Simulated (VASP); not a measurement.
# TmSb: single point with PBE

The system is TmSb.

```
Tm Sb
1.0
     0.00000    3.05270    3.05270
     3.05270    0.00000    3.05270
     3.05270    3.05270    0.00000
Tm Sb
1 1
Direct
  0.50000 0.50000 0.50000
  0.00000 0.00000 0.00000
```

| Quantity | Value |
| --- | --- |
| Program | VASP 6.6.1 |
| Task | single point |
| Functional | PBE |
| Potentials or basis | VASP PAW PBE potentials, release 64 (Tm_3, Sb), 4f in core |
| Cutoff | 600 eV |
| k mesh | 8 × 8 × 8 |
| Occupations | gaussian, width 0.1 eV |
| Spin | collinear spin, ferromagnetic start |
| Starting moments | [2.0, 0.0] μB |

```json
{"Pressure": "0.9 GPa", "Band gap on the k mesh": "none (metal or under the smearing width)", "Net moment": "0.00 μB per cell", "Valence electrons inside the program's atomic spheres": "Tm 8.13; Sb 2.59"}
```

Levels at points of the mesh, in eV from the Fermi level:
Spin up:
```tsv
k point	band 3	band 4	band 5	band 6	band 7	band 8	band 9	band 10	band 11	band 12
(0.00, 0.00, 0.00)	-25.69	-10.22	0.81	0.81	0.81	1.19	1.19	1.19	1.90	1.90
(0.50, 0.00, 0.00)	-25.69	-8.51	-4.68	-1.83	-1.83	3.22	3.22	3.22	3.42	6.13
(0.50, 0.50, 0.00)	-25.72	-8.81	-3.11	-0.81	-0.81	-0.49	2.06	2.84	4.00	4.00
```
Spin down:
```tsv
k point	band 3	band 4	band 5	band 6	band 7	band 8	band 9	band 10	band 11	band 12
(0.00, 0.00, 0.00)	-25.69	-10.22	0.81	0.81	0.81	1.19	1.19	1.19	1.90	1.90
(0.50, 0.00, 0.00)	-25.69	-8.51	-4.68	-1.83	-1.83	3.22	3.22	3.22	3.42	6.13
(0.50, 0.50, 0.00)	-25.72	-8.81	-3.11	-0.81	-0.81	-0.49	2.06	2.84	4.00	4.00
```

It took 75 s on 1 thread of Intel(R) Xeon(R) Platinum 8488C (Sapphire Rapids), on a shared host, peak memory 0.26 GiB.

Caveat: the magnetic or orbital state may not be the lowest; spin-orbit coupling is left out, which moves the levels of the heavy elements; the 4f electrons are frozen in the core as for a trivalent ion, so they carry no moment and show no levels. The state reached can hang on the start; a lower one may exist.
